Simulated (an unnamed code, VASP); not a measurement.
# ZrO2 in two plane-wave programs, part 2 of 3

Wanted: the spread between two codes on one cell, functional and k mesh. The cell is taken from a series of runs on this material, whose earlier steps may have relaxed, scaled, displaced or heated it; both programs get it as it stands.

VASP 6.6.1 and the unnamed code.

So far: The structure; VASP: zone-centre phonons, PBE.

## Step 2: VASP: zone-centre phonons, PBE (continued)

Level of this step: PBE; plane waves and PAW (O, Zr_sv) (VASP).

OUTCAR, selected parts (step 2):

```text
ion  position               nearest neighbor table
   1  0.000  0.500  0.183-   5 2.08   5 2.08   6 2.50   6 2.50
   2  0.000  0.500  0.683-   6 2.08   6 2.08   5 2.50   5 2.50
   3  0.500  0.000  0.317-   6 2.08   6 2.08   5 2.50   5 2.50
   4  0.500  0.000  0.817-   5 2.08   5 2.08   6 2.50   6 2.50
   5  0.000  0.000  0.000-   1 2.08   4 2.08   1 2.08   4 2.08   3 2.50   2 2.50   3 2.50   2 2.50
                             6 3.74   6 3.74   6 3.74   6 3.74   6 3.74   6 3.74   6 3.74   6 3.74
   6  0.500  0.500  0.500-   2 2.08   3 2.08   3 2.08   2 2.08   1 2.50   4 2.50   1 2.50   4 2.50
                             5 3.74   5 3.74   5 3.74   5 3.74   5 3.74   5 3.74   5 3.74   5 3.74

  LATTYP: Found a simple tetragonal cell.
 ALAT       =     3.6524387461
 C/A-ratio  =     1.4786704265

 Subroutine GETGRP returns: Found 16 space group operations
 (whereof  8 operations were pure point group operations)

The static configuration has the point symmetry D_2d.
 The point group associated with its full space group is D_4h.

 Found     60 irreducible k-points:

   k-points           NKPTS =     60   k-points in BZ     NKDIM =     60   number of bands    NBANDS=     30

   dimension x,y,z NGX =    30 NGY =   30 NGZ =   48
   dimension x,y,z NGXF=    60 NGYF=   60 NGZF=   96

   ENCUT  =  600.0 eV  44.10 Ry    6.64 a.u.   7.29  7.29 10.79*2*pi/ulx,y,z

   NELECT =      48.0000    total number of electrons

 k-points in reciprocal lattice and weights: Automatic mesh
   0.00000000  0.00000000  0.00000000       0.003
   0.12500000  0.00000000  0.00000000       0.010
   0.25000000  0.00000000  0.00000000       0.010
   0.37500000  0.00000000  0.00000000       0.010
   0.50000000  0.00000000  0.00000000       0.005
   0.12500000  0.12500000  0.00000000       0.010
   0.25000000  0.12500000  0.00000000       0.021
   0.37500000  0.12500000  0.00000000       0.021
   0.50000000  0.12500000  0.00000000       0.010
[...]
0.50000000  0.37500000  0.50000000       0.010
   0.50000000  0.50000000  0.50000000       0.003

 average (electrostatic) potential at core
       1 -67.7237       2 -67.7237       3 -67.7237       4 -67.7237       5 -76.9849
       6 -76.9849

 Eigenvectors and eigenvalues of the dynamical matrix
 ----------------------------------------------------

   1 f  =   17.964277 THz   112.872880 2PiTHz  599.223773 cm-1    74.294246 meV
             X         Y         Z           dx          dy          dz
      0.000000  1.826219  0.990494    -0.016002    0.030499   -0.000000
      0.000000  1.826219  3.690871     0.698795   -0.000698    0.000000
      1.826219  0.000000  1.709882     0.016002   -0.030499   -0.000000
      1.826219  0.000000  4.410259    -0.698795    0.000698    0.000000
      0.000000  0.000000  0.000000     0.102366   -0.004468    0.000000
      1.826219  1.826219  2.700377    -0.102366    0.004468   -0.000000

   2 f  =   17.964277 THz   112.872880 2PiTHz  599.223773 cm-1    74.294246 meV
             X         Y         Z           dx          dy          dz
      0.000000  1.826219  0.990494     0.000698    0.698795   -0.000000
      0.000000  1.826219  3.690871    -0.030499   -0.016002    0.000000
      1.826219  0.000000  1.709882    -0.000698   -0.698795   -0.000000
      1.826219  0.000000  4.410259     0.030499    0.016002    0.000000
      0.000000  0.000000  0.000000    -0.004468   -0.102366    0.000000
      1.826219  1.826219  2.700377     0.004468    0.102366    0.000000

   3 f  =   17.422982 THz   109.471827 2PiTHz  581.168134 cm-1    72.055633 meV
             X         Y         Z           dx          dy          dz
      0.000000  1.826219  0.990494     0.000000    0.000000    0.500000
      0.000000  1.826219  3.690871     0.000000   -0.000000   -0.500000
      1.826219  0.000000  1.709882    -0.000000   -0.000000    0.500000
      1.826219  0.000000  4.410259    -0.000000    0.000000   -0.500000
      0.000000  0.000000  0.000000     0.000000    0.000000   -0.000000
      1.826219  1.826219  2.700377     0.000000    0.000000    0.000000

   4 f  =   16.692647 THz   104.882996 2PiTHz  556.806775 cm-1    69.035211 meV
             X         Y         Z           dx          dy          dz
      0.000000  1.826219  0.990494     0.000000   -0.000000   -0.461804
      0.000000  1.826219  3.690871     0.000000   -0.000000    0.461804
      1.826219  0.000000  1.709882    -0.000000    0.000000    0.461804
      1.826219  0.000000  4.410259    -0.000000    0.000000   -0.461804
      0.000000  0.000000  0.000000     0.000000    0.000000    0.271062
      1.826219  1.826219  2.700377     0.000000    0.000000   -0.271062

   5 f  =   12.578469 THz    79.032850 2PiTHz  419.572554 cm-1    52.020343 meV
             X         Y         Z           dx          dy          dz
      0.000000  1.826219  0.990494     0.066750    0.102384   -0.000000
      0.000000  1.826219  3.690871    -0.650766   -0.010502   -0.000000
      1.826219  0.000000  1.709882     0.066750    0.102384    0.000000
      1.826219  0.000000  4.410259    -0.650766   -0.010502    0.000000
      0.000000  0.000000  0.000000     0.244889   -0.038528   -0.000000
      1.826219  1.826219  2.700377     0.244889   -0.038528   -0.000000

   6 f  =   12.578469 THz    79.032850 2PiTHz  419.572554 cm-1    52.020343 meV
             X         Y         Z           dx          dy          dz
      0.000000  1.826219  0.990494     0.010502   -0.650766    0.000000
      0.000000  1.826219  3.690871    -0.102384    0.066750    0.000000
      1.826219  0.000000  1.709882     0.010502   -0.650766   -0.000000
      1.826219  0.000000  4.410259    -0.102384    0.066750    0.000000
      0.000000  0.000000  0.000000     0.038528    0.244889   -0.000000
      1.826219  1.826219  2.700377     0.038528    0.244889    0.000000

   7 f  =   11.422270 THz    71.768242 2PiTHz  381.005932 cm-1    47.238694 meV
             X         Y         Z           dx          dy          dz
      0.000000  1.826219  0.990494     0.070822   -0.035702    0.000000
      0.000000  1.826219  3.690871     0.003669   -0.689210    0.000000
      1.826219  0.000000  1.709882    -0.070822    0.035702    0.000000
      1.826219  0.000000  4.410259    -0.003669    0.689210   -0.000000
      0.000000  0.000000  0.000000    -0.013973   -0.135979   -0.000000
      1.826219  1.826219  2.700377     0.013973    0.135979    0.000000

   8 f  =   11.422270 THz    71.768242 2PiTHz  381.005932 cm-1    47.238694 meV
             X         Y         Z           dx          dy          dz
      0.000000  1.826219  0.990494     0.689210    0.003669   -0.000000
      0.000000  1.826219  3.690871     0.035702    0.070822    0.000000
      1.826219  0.000000  1.709882    -0.689210   -0.003669   -0.000000
      1.826219  0.000000  4.410259    -0.035702   -0.070822   -0.000000
      0.000000  0.000000  0.000000    -0.135979    0.013973   -0.000000
      1.826219  1.826219  2.700377     0.135979   -0.013973   -0.000000

   9 f  =    9.545645 THz    59.977053 2PiTHz  318.408428 cm-1    39.477596 meV
             X         Y         Z           dx          dy          dz
      0.000000  1.826219  0.990494    -0.000000    0.000000   -0.500000
      0.000000  1.826219  3.690871    -0.000000   -0.000000   -0.500000
      1.826219  0.000000  1.709882     0.000000   -0.000000    0.500000
      1.826219  0.000000  4.410259     0.000000    0.000000    0.500000
      0.000000  0.000000  0.000000     0.000000    0.000000    0.000000
      1.826219  1.826219  2.700377    -0.000000   -0.000000    0.000000

  10 f  =    9.372872 THz    58.891489 2PiTHz  312.645344 cm-1    38.763065 meV
             X         Y         Z           dx          dy          dz
      0.000000  1.826219  0.990494     0.000000   -0.000000   -0.430275
      0.000000  1.826219  3.690871    -0.000000    0.000000   -0.430275
      1.826219  0.000000  1.709882    -0.000000   -0.000000   -0.430275
      1.826219  0.000000  4.410259    -0.000000    0.000000   -0.430275
      0.000000  0.000000  0.000000     0.000000    0.000000    0.360175
      1.826219  1.826219  2.700377     0.000000   -0.000000    0.360175

  11 f  =    7.380361 THz    46.372179 2PiTHz  246.182360 cm-1    30.522709 meV
             X         Y         Z           dx          dy          dz
      0.000000  1.826219  0.990494    -0.000000    0.000000   -0.191669
      0.000000  1.826219  3.690871     0.000000    0.000000    0.191669
      1.826219  0.000000  1.709882     0.000000    0.000000    0.191669
      1.826219  0.000000  4.410259     0.000000   -0.000000   -0.191669
      0.000000  0.000000  0.000000    -0.000000   -0.000000   -0.653089
      1.826219  1.826219  2.700377     0.000000    0.000000    0.653089

  12 f  =    3.283250 THz    20.629267 2PiTHz  109.517425 cm-1    13.578424 meV
             X         Y         Z           dx          dy          dz
      0.000000  1.826219  0.990494    -0.129757    0.037187   -0.000000
      0.000000  1.826219  3.690871     0.089913   -0.053666    0.000000
      1.826219  0.000000  1.709882     0.129757   -0.037187   -0.000000
      1.826219  0.000000  4.410259    -0.089913    0.053666   -0.000000
      0.000000  0.000000  0.000000    -0.634069    0.262245   -0.000000
      1.826219  1.826219  2.700377     0.634069   -0.262245   -0.000000

  13 f  =    3.283250 THz    20.629267 2PiTHz  109.517425 cm-1    13.578424 meV
             X         Y         Z           dx          dy          dz
      0.000000  1.826219  0.990494    -0.053666   -0.089913    0.000000
      0.000000  1.826219  3.690871     0.037187    0.129757   -0.000000
      1.826219  0.000000  1.709882     0.053666    0.089913   -0.000000
      1.826219  0.000000  4.410259    -0.037187   -0.129757   -0.000000
      0.000000  0.000000  0.000000    -0.262245   -0.634069   -0.000000
      1.826219  1.826219  2.700377     0.262245    0.634069   -0.000000
    [... 43 further lines ...]
      0.000000  0.000000  0.000000     0.295114    0.510493    0.000000
      1.826219  1.826219  2.700377     0.295114    0.510493    0.000000

 MACROSCOPIC STATIC DIELECTRIC TENSOR IONIC CONTRIBUTION
 ------------------------------------------------------
         714.443798     0.000000    -0.000000
           0.000000   714.443798    -0.000000
          -0.000000    -0.000000    12.568730
 ------------------------------------------------------

 ELASTIC MODULI CONTR FROM IONIC RELAXATION (kBar)
 Direction    XX          YY          ZZ          XY          YZ          ZX
 --------------------------------------------------------------------------------
 XX        -958.2791    304.1076   -660.7532      0.0000      0.0000      0.0000
 YY         304.1076   -958.2791   -660.7532      0.0000      0.0000      0.0000
 ZZ        -660.7532   -660.7532  -1334.8020      0.0000      0.0000      0.0000
 XY           0.0000      0.0000      0.0000      0.0000      0.0000      0.0000
 YZ           0.0000      0.0000      0.0000      0.0000  -1081.3928     -0.0000
 ZX           0.0000      0.0000      0.0000      0.0000     -0.0000  -1082.7181
 --------------------------------------------------------------------------------

 PIEZOELECTRIC TENSOR IONIC CONTR  for field in x, y, z        (C/m^2)
          XX          YY          ZZ          XY          YZ          ZX
  --------------------------------------------------------------------------------
  x    -0.00000    -0.00000    -0.00000     0.00000    -0.00000    -0.00000
  y     0.00000    -0.00000     0.00000     0.00000     0.00000    -0.00000
  z    -0.00000     0.00000     0.00000     0.00000     0.00000     0.00000
```

[end of part 2 of 3]

[Lines on the potential files, build, host, timing and source positions are cut from VASP's logs without a mark.]

[Logs are printed without paths, hosts, clocks, repeated set-up lines and the standing remarks that a program may print on its own settings, such as how far it seeks lower states.]

[Hosts, paths, dates, database ids (printed as entryN), source tags and the programs' standing remarks are cut or masked in the printed files.]

[VASP runs that did not converge can be left out without a line of their own.]
